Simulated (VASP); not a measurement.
Set up this calculation in VASP 6.6.1, as the native input.

- Task: single point
- Functional: r2SCAN
- Potentials or basis: VASP PAW PBE potentials, release 64 (Ba_sv, Cd, Sb)
- Cutoff: 520 eV
- k mesh: 3 × 3 × 2
- Occupations: gaussian, width 0.01 eV
- Spin: no spin polarisation
- Dipole correction: no
- Further INCAR settings: ALGO = Normal; EDIFF = 1e-07; NBANDS = 30

BaCd2Sb2:

```
CELL_PARAMETERS angstrom
4.84401 -0.02101 0.02724
-2.44020 4.30719 -0.12557
0.04600 -0.21830 8.03464
ATOMIC_POSITIONS crystal
Ba 0.00830 0.00611 0.99937
Cd 0.66415 0.32953 0.63647
Cd 0.34284 0.67144 0.37072
Sb 0.66577 0.33716 0.26294
Sb 0.33114 0.66101 0.73408
```

The cell comes from a database or a generator and needn't be the stable form of this composition.

These files were run (other wordings do the same):

POSCAR

```
BaCd2Sb2
1.0
    4.8440100000     -0.0210100000      0.0272400000
   -2.4402000000      4.3071900000     -0.1255700000
    0.0460000000     -0.2183000000      8.0346400000
Ba Cd Sb
1 2 2
Direct
    0.0083000000      0.0061100000      0.9993700000
    0.6641500000      0.3295300000      0.6364700000
    0.3428400000      0.6714400000      0.3707200000
    0.6657700000      0.3371600000      0.2629400000
    0.3311400000      0.6610100000      0.7340800000
```

INCAR.step1

```
  PREC = Accurate
  ENCUT = 520
  ISMEAR = 0
  SIGMA = 0.01
  LREAL = F
  LASPH = T
  NELM = 100
  NBANDS = 30
  GGA = PE
  ALGO = Normal
  EDIFF = 1E-4
  LWAVE = T
  LCHARG = F
```

INCAR.step2

```
  PREC = Accurate
  ENCUT = 520
  EDIFF = 1E-7
  ISMEAR = 0
  SIGMA = 0.01
  LREAL = F
  LASPH = T
  NELM = 100
  ALGO = Normal
  ISIF = 2
  LWAVE = F
  LCHARG = T
  METAGGA = R2SCAN
  LMIXTAU = T
  LELF = T
  LVHAR = T
  NBANDS = 30
  ISTART = 1
```

KPOINTS

```
Automatic mesh
0
Gamma
  3 3 2
```

Potentials or basis: VASP PAW PBE potentials, release 64 (Ba_sv, Cd, Sb).

Launch:

```bash
$ cat potpaw_PBE.64/Ba_sv/POTCAR potpaw_PBE.64/Cd/POTCAR potpaw_PBE.64/Sb/POTCAR > POTCAR
$ cp INCAR.step1 INCAR
$ mpirun -np 1 vasp_std > vasp.out
$ cp INCAR.step2 INCAR
$ mpirun -np 1 vasp_std > vasp.out
```

Results of the run:

| Quantity | Value |
| --- | --- |
| Pressure | -0.1 GPa |
| Largest force | 0.235 eV/Å |
| Band gap on the k mesh | 0.00 eV, indirect (least direct gap 0.16 eV) |

Caveat: the k mesh is coarse (spacing up to 0.50 Å⁻¹), so the values aren't converged; the PAW data sets were made with another functional, which shifts forces and pressure a little; spin-orbit coupling is left out, which moves the levels of the heavy elements; an odd mesh through Γ misses points on the zone boundary, where band edges often lie.

It took 2.2 min on 1 thread of Intel(R) Xeon(R) Platinum 8488C (Sapphire Rapids) (shared host), peak memory 0.32 GiB.
